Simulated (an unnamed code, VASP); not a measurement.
## Cross-check of Pd (fcc) between VASP and the unnamed code

One calculation is typed for both programs; each brings its own data sets. How far apart do they land? The cell is taken from a series of runs on this material, whose earlier steps may have relaxed, scaled, displaced or heated it; both programs get it as it stands.

Program: the unnamed code. Level of theory: plane waves, with VASP 6.6.1 beside it; PBE0. Results are calculated unless marked as measured.

## (1) Starting point

It takes space group Fm-3m (No. 225, cubic). Conventional cell: a = 3.944 Å, b = 3.944 Å, c = 3.944 Å, α = 90.00°, β = 90.00°, γ = 90.00°. Nearest to Pd lie 12 Pd at 2.79 Å.

## (2) the unnamed code: single point, PBE0

The unnamed code runs on its default PAW (the set named soft_2) files.

A single point takes one fixed geometry, so differences don't come from the geometry; what else differs is listed under the comparison.

input.yaml

```yaml
crystal:
  lattice:
    - [0.0, 1.9717802916, 1.9717802916]
    - [1.9717802916, 0.0, 1.9717802916]
    - [1.9717802916, 1.9717802916, 0.0]
  atoms:
    - { symbol: Pd, position: [0.0, 0.0, 0.0] }
basis:
  ecutwfc: 420
  xc_grid: 2
hamiltonian:
  xc: pbe0
kpoints:
  mp_grid: { grid: [10, 10, 10] }
scf:
  occupations: { method: fermi_dirac, width: 0.05 }
  max_iter: 150
output:
  forces: true
  stress: true
checkpoint:
  write: "../pbe0.run"
  compress: false
  write_wavefunctions: false
  write_every: 100000
```

The run is started by

```console
> dft run input.yaml --threads 4 --pin off --max-ram 9420MiB --backend cpu --events-out ev --progress --plain --runs-dir out
```

Numbers of over 12 decimals in the logs are rounded to 6 here.

Log:

```text
Warning: output.stress: scf.convergence.dr2_threshold = 1e-7 eV (the SCF's general default) is looser than the 1e-10 eV advised for a printed stress (1e-10 eV for each atom of the cell: 1). What an SCF threshold leaves in a stress goes as its square root, and in the free energy as the threshold itself, and one threshold admits the most on a small cell: [figures from the program's tests cut] Set scf.convergence.dr2_threshold to 1e-10 eV or tighter. The threshold is an SCF's pass mark: one that does not reach it within its budget of iterations ends unconverged, or closes short of it on a stop that the run arms, and scf.convergence.dr2_threshold's page says what that costs each kind of run
Warning: output.stress: scf.exx.energy_threshold = 1e-6 eV is looser than the 1e-8 eV advised for a stress under a hybrid functional (1e-8 eV for each atom of the cell: 1). Every SCF of the exchange loop can meet its threshold on dr2 while the loop round them stops early: no threshold on dr2 bounds what that leaves in the stress. Set scf.exx.energy_threshold to 1e-8 eV or tighter. The threshold is the loop's pass mark: a loop that does not reach it within its budget of cycles ends unconverged, and scf.exx.energy_threshold's page has the law
Engine: dft, aarch64-unknown-linux-gnu
Pseudopotentials: kind: paw
Pseudopotential: Pd, paw, valence charge 18, recommended cutoff 420 eV (normal), Pd.paw
Functional definition: PBE0
  parameter a = 0.25
  parameter kappa = 0.804
  parameter beta = 0.066725
  exchange = (1 - a)*pbe_x(kappa = kappa, mu = beta*pi^2/3) + a*exact_x
  correlation = pbe_c(beta = beta)
Crystal: 1 atoms, lattice volume = 15.332 Å³
Basis set: ecut = 420 eV, 307 PW (Γ), exchange–correlation on 40×40×40 points (8 copies of the dense FFT grid, shifted against one another)
Bands: 13, of which v1, the nominal top of the filled ones, is band 9 counted from 1 (8 counted from 0)
Symmetry: 48 space group operations
Space group: Fm-3m (ITA 225), of the structure as read, at distance tolerance 2.5e-5 Å
k-points: 47 of 1000
Non-local potential: Pd, projectors of the file, l = 0: 2, l = 1: 2, l = 2: 2, l = 3: 1
PAW form: soft (Blöchl's): semilocal exchange-correlation on the pseudo side does not see the compensation charge
PAW frozen core: Pd, regenerated for the run's functional, and the local potential with it (the file was generated under x = pbe(κ = 0.804, μ = 0.219515), c = pbe(β = 0.066725))
PAW one-centre angular grid: Pd, 590 points (default); XC on 64 Gauss nodes
Initial density: superposition of atomic densities (neutral atoms: chi_scale 0, normalization atom), corrected by the library's trained network
Initial wavefunctions: pseudopotential atomic-orbital guess
Functional: x = pbe(κ = 0.804, μ = 0.219515), c = pbe(β = 0.066725), warm-up for x = 0.75 pbe(κ = 0.804, μ = 0.219515) + 0.25 exact, c = pbe(β = 0.066725)
SCF iter   1: F=—  HF=-6972.869653 eV  |F-HF|=—  |Δ(HF+E_count)|=         —  Δρ=3.19e-3  dr2=4.31e-4  ethr=1.77e-3  ⟨swp⟩=7.7  Hψ=2749  notcnv=0
preconditioner: auto → none  [metal: Δε(μ)=0.034 eV  Ē_g=13.869 eV  σ=0.050 eV  W_gap=0.17  n_scr=8 (ndim 8)  ℏωp=30.0 eV  f_vac=0.000  D(μ)=1.90/eV (n_scr^D=26)  sad-step TF]
SCF iter   2: F=—  HF=-6972.869928 eV  |F-HF|=—  |Δ(HF+E_count)|=   2.75e-4  Δρ=1.77e-3  dr2=1.41e-4  ethr=2.39e-6  ⟨swp⟩=3.3  Hψ=1459  notcnv=0  defer=3
iter 3 solved again at ethr=1.14e-8 eV; its pass at ethr=7.81e-7 eV (dr2=2.05e-6 eV) is discarded
SCF iter   3: F=—  HF=-6972.870018 eV  |F-HF|=—  |Δ(HF+E_count)|=   9.03e-5  Δρ=1.27e-4  dr2=2.10e-6  ethr=1.14e-8  ⟨swp⟩=2.1  Hψ=2128  notcnv=0  defer=2
SCF iter   4: F=—  HF=-6972.870019 eV  |F-HF|=—  |Δ(HF+E_count)|=   5.26e-7  Δρ=1.22e-4  dr2=1.81e-6  ethr=1.14e-8  ⟨swp⟩=3.0  Hψ=1363  notcnv=0  defer=2
SCF iter   5: F=—  HF=-6972.870018 eV  |F-HF|=—  |Δ(HF+E_count)|=   4.04e-7  Δρ=4.16e-5  dr2=2.12e-7  ethr=1.00e-8  ⟨swp⟩=2.1  Hψ=1061  notcnv=0  defer=2
SCF iter   6: F=—  HF=-6972.870018 eV  |F-HF|=—  |Δ(HF+E_count)|=   4.90e-8  Δρ=7.06e-6  dr2=5.77e-9  ethr=1.18e-9  ⟨swp⟩=3.0  Hψ=1136  notcnv=0  defer=2
SCF iter   7: F=-6972.870018 eV  HF=-6972.870018 eV  |F-HF|=5.82e-11  |Δ(HF+E_count)|=   1.24e-9  Δρ=7.80e-7  dr2=6.99e-11  ethr=3.21e-11  ⟨swp⟩=3.0  Hψ=1286  notcnv=0  defer=1
SCF 1 converged in 7 iterations: F = -6972.870018 eV  dr2 = 6.99e-11
  greatest PAW one-centre occupation: 0.999 electrons in one spin orbital (limit 2), on the Pd atom at site 0 (counted from 0), in its partial waves of l = 0
Initial density: handed on by an earlier stage of this run
Initial wavefunctions: those handed on with the density
Functional: x = 0.75 pbe(κ = 0.804, μ = 0.219515) + 0.25 exact, c = pbe(β = 0.066725)
[...]
SCF iter   2: F=—  HF=-6974.607911 eV  |F-HF|=—  |Δ(HF+E_count)|=   3.69e-5  Δρ=9.03e-5  dr2=3.37e-4  ethr=6.12e-7  ⟨swp⟩=3.0  Hψ=1174  notcnv=0
SCF iter   3: F=—  HF=-6974.607911 eV  |F-HF|=—  |Δ(HF+E_count)|=   6.71e-8  Δρ=2.32e-5  dr2=1.90e-8  ethr=1.66e-9  ⟨swp⟩=3.1  Hψ=1373  notcnv=0  defer=1
[...]
SCF 4 converged in 4 iterations: F = -6974.607911 eV  dr2 = 1.70e-10
  Residual-converged pass: ⟨swp⟩=3.0  Hψ=1254  notcnv=0  max |occ|·‖R‖ = 2.4e-6 eV (tolerance 2.4e-6 eV)  dr2=1.56e-10  dr2_onsite=1.58e-10  max |Δocc| = 1.3e-11
hybrid outer 3: dexx = +3.804e-4 eV, tail = 6.81e-4 eV, Δε = 5.11e-2 eV (about 5.56e-2 eV left of the loop's levels), ΔF = 2.88e-32 eV/Å (tail 2.68e-31)
Frozen-core exchange: fock
[...]
preconditioner: auto → none  [insulator: Δε(μ)=0.388 eV  Ē_g=16.384 eV  σ=0.050 eV  W_gap=0.83  n_scr=8 (ndim 8)  ℏωp=30.0 eV  f_vac=0.000  D(μ)=0.46/eV (n_scr^D=0)]
[...]
SCF 5 stopped early in 2 iterations: F = -6974.608789 eV  dr2 = 7.52e-6
hybrid outer 4: dexx = +2.912e-4 eV, tail = 3.05e-3 eV, Δε = 9.60e-2 eV (about 5.21e-2 eV left of the loop's levels)
Frozen-core exchange: fock
[...]
preconditioner: auto → none  [insulator: Δε(μ)=0.356 eV  Ē_g=16.382 eV  σ=0.050 eV  W_gap=0.79  n_scr=8 (ndim 8)  ℏωp=30.0 eV  f_vac=0.000  D(μ)=0.44/eV (n_scr^D=0)]
[...]
SCF iter  15: F=-6974.608841 eV  HF=-6974.608841 eV  |F-HF|=6.04e-10  |Δ(HF+E_count)|=   6.21e-6  Δρ=2.38e-6  dr2=5.10e-7  ethr=1.59e-12  ⟨swp⟩=3.7  Hψ=1474  notcnv=0  defer=1
SCF iter  16: F=-6974.608845 eV  HF=-6974.608845 eV  |F-HF|=1.25e-10  |Δ(HF+E_count)|=   3.72e-6  Δρ=1.07e-6  dr2=5.45e-8  ethr=1.59e-12  ⟨swp⟩=3.9  Hψ=1569  notcnv=0  defer=1
SCF iter  17: F=-6974.608845 eV  HF=-6974.608845 eV  |F-HF|=1.48e-9  |Δ(HF+E_count)|=   1.13e-7  Δρ=3.44e-6  dr2=1.13e-8  ethr=1.00e-12  ⟨swp⟩=3.2  Hψ=1432  notcnv=0
SCF 6 converged in 17 iterations: F = -6974.608845 eV  dr2 = 1.13e-8
  Residual-converged pass: ⟨swp⟩=1.6  Hψ=660  notcnv=0  max |occ|·‖R‖ = 2.4e-6 eV (tolerance 2.4e-6 eV)  dr2=1.13e-8  dr2_onsite=7.17e-11  max |Δocc| = 1.3e-13
hybrid outer 5: dexx = +3.867e-4 eV, tail = inf eV, Δε = 7.00e-2 eV (about 3.22e-2 eV left of the loop's levels)
Frozen-core exchange: fock
SCF iter   1: F=—  HF=-6974.608855 eV  |F-HF|=—  |Δ(HF+E_count)|=         —  Δρ=3.73e-6  dr2=1.47e-7  ethr=1.21e-8  ⟨swp⟩=2.3  Hψ=1237  notcnv=0
preconditioner: auto → none  [insulator: Δε(μ)=0.296 eV  Ē_g=16.383 eV  σ=0.050 eV  W_gap=0.61  n_scr=8 (ndim 8)  ℏωp=30.0 eV  f_vac=0.000  D(μ)=0.38/eV (n_scr^D=0)]
SCF iter   2: F=—  HF=-6974.608855 eV  |F-HF|=—  |Δ(HF+E_count)|=   3.25e-7  Δρ=2.31e-6  dr2=9.47e-8  ethr=8.52e-12  ⟨swp⟩=3.1  Hψ=1348  notcnv=0  defer=1
SCF iter   3: F=—  HF=-6974.608855 eV  |F-HF|=—  |Δ(HF+E_count)|=   4.91e-7  Δρ=9.68e-6  dr2=2.82e-8  ethr=1.77e-12  ⟨swp⟩=4.0  Hψ=1690  notcnv=0  defer=1
SCF iter   4: F=—  HF=-6974.608855 eV  |F-HF|=—  |Δ(HF+E_count)|=   7.61e-8  Δρ=4.80e-7  dr2=9.74e-10  ethr=1.77e-12  ⟨swp⟩=4.0  Hψ=1631  notcnv=0  defer=1
SCF iter   5: F=-6974.608855 eV  HF=-6974.608855 eV  |F-HF|=2.55e-11  |Δ(HF+E_count)|=   2.24e-9  Δρ=4.81e-7  dr2=1.37e-10  ethr=1.00e-12  ⟨swp⟩=2.2  Hψ=1053  notcnv=0
SCF 7 converged in 5 iterations: F = -6974.608855 eV  dr2 = 1.37e-10
  Residual-converged pass: ⟨swp⟩=2.0  Hψ=1036  notcnv=0  max |occ|·‖R‖ = 5.8e-7 eV (tolerance 5.9e-7 eV)  dr2=1.37e-10  dr2_onsite=1.52e-12  max |Δocc| = 1.2e-13
hybrid outer 6: dexx = +4.118e-6 eV, tail = inf eV, Δε = 7.99e-3 eV (about 3.00e-3 eV left of the loop's levels), ΔF = 2.88e-32 eV/Å (tail inf)
Frozen-core exchange: fock
SCF iter   1: F=—  HF=-6974.608855 eV  |F-HF|=—  |Δ(HF+E_count)|=         —  Δρ=6.11e-7  dr2=7.95e-11  ethr=4.41e-11  ⟨swp⟩=2.9  Hψ=1268  notcnv=0
preconditioner: auto → none  [insulator: Δε(μ)=0.289 eV  Ē_g=16.383 eV  σ=0.050 eV  W_gap=0.60  n_scr=8 (ndim 8)  ℏωp=30.0 eV  f_vac=0.000  D(μ)=0.37/eV (n_scr^D=0)]
SCF iter   2: F=-6974.608855 eV  HF=-6974.608855 eV  |F-HF|=2.73e-12  |Δ(HF+E_count)|=  7.00e-11  Δρ=2.06e-7  dr2=1.82e-11  ethr=1.00e-12  ⟨swp⟩=2.4  Hψ=1065  notcnv=0
SCF 8 converged in 2 iterations: F = -6974.608855 eV  dr2 = 1.82e-11
  Residual-converged pass: ⟨swp⟩=2.0  Hψ=1018  notcnv=0  max |occ|·‖R‖ = 5.1e-7 eV (tolerance 5.9e-7 eV)  dr2=1.85e-11  dr2_onsite=2.65e-13  max |Δocc| = 1.0e-13
hybrid outer 7: dexx = +1.376e-10 eV, tail = 2.53e-10 eV, Δε = 1.07e-4 eV (about 3.38e-4 eV left of the loop's levels), ΔF = 1.08e-30 eV/Å (tail 6.43e-31)
at 5 of the mixer's solves, all of them in the SCFs whose states led to this one, it left a direction of its history that read negative out of its fit and stepped the other way along it
hybrid SCF converged: 7 outer / 40 inner (+7 warm-up), last move |dexx| = 1.38e-10 eV, tail = 2.53e-10 eV
Stability not checked: this state was not tested for a lower state beside it, because the functional holds exact exchange (a hybrid, or Hartree-Fock), whose exchange loop this test does not read (fock_operator; see scf.lower_state_search)
Free energy (F): -6974.608855 eV
Frozen-core exchange: fock
Harris-Foulkes:  -6974.608855 eV  (|F-HF|=2.73e-12)
Internal energy: -6974.605646 eV  (E = F + TS)
E sigma→0 (E₀):  -6974.607251 eV
Entropy (-TS):   -0.003210 eV (-3.210 meV/atom)
Fermi energy:    17.957790 eV
--- Per-component energies (eV) ---
  E_band       = -201.337923
  E_kinetic    = 515.436344
  E_local      = -1809.123966  (includes V_loc(G=0)·N_el)
  E_nonlocal   = 217.817775
  E_hartree    = 735.184048
  E_xc         = -130.192585
  E_vxc        = -163.113901  (∫ρ·V_xc dr)
  E_exx        = -78.168423  (= α·E_x^exact, valence–valence)
  E_paw        = -3712.906431  (= ΣΔE_a)
  E_vpaw       = -276.385521  (= ΣTr[D̂ρ^β])
  E_aug_tail   = 0.000201  (compensation charges beyond the density's cutoff)
  E_ewald      = -2712.092968
  E_core_change = -0.559640  (= ΣΔE_core)
  E_smearing   = -0.003210  (= −TS)
  E_closure    = 0.000000  (closes the sum)
  Σ components = -6974.608855   (vs F -6974.608855, Δ=-9.09e-13)
--- Forces (eV/Å), atoms counted from 1 ---
  atom   1  Pd    -0.00000000     0.00000000     0.00000000
  max |Σ_I F_I| component: 1.05e-30 eV/Å
--- Stress (GPa, compression-positive) ---
       -4.433828      -0.000000       0.000000
       -0.000000      -4.433828       0.000000
        0.000000      -0.000000      -4.433828
  P = ⅓ Tr σ = -4.4338 GPa (-44.338 kbar)
--- Band table (eV; the first three rows and the last of 47) ---
  k-point 0: bands = [... 5 lower, 14.5639, 14.5639, 14.5639, 16.0353, 16.0353, 36.8698]
  k-point 1: bands = [... 5 lower, 14.4614, 14.6953, 14.6953, 15.9969, 15.9969, 37.2124]
  k-point 2: bands = [... 5 lower, 14.4706, 14.8542, 14.8542, 16.1097, 16.1097, 36.0274]
  k-point 46: bands = [... 5 lower, 13.4250, 14.9160, 16.1829, 18.7732, 27.1579, 29.9219]
  guard bands above this table: 2 of the run's 13 bands. The solve was not asked for them (output.publish_guard_bands: true or output.eigenvalues: true publishes all)
```

The job ended after 2.4 min (4 threads of Arm Neoverse V2, overloaded host).

The column dr2 measures how far the density is from self-consistency, as an energy; F and HF (Harris–Foulkes) agree once it is small.

The run ends at a pressure of -4.43 GPa.

[end of part 1 of 2]

[Lines on the potential files, build, host, timing and source positions are cut from VASP's logs without a mark.]

[Logs are printed without paths, hosts, clocks, repeated set-up lines and the standing remarks that a program may print on its own settings, such as how far it seeks lower states.]

[Hosts, paths, dates, database ids (printed as entryN), source tags and the programs' standing remarks are cut or masked in the printed files.]

[VASP runs that did not converge can be left out without a line of their own.]
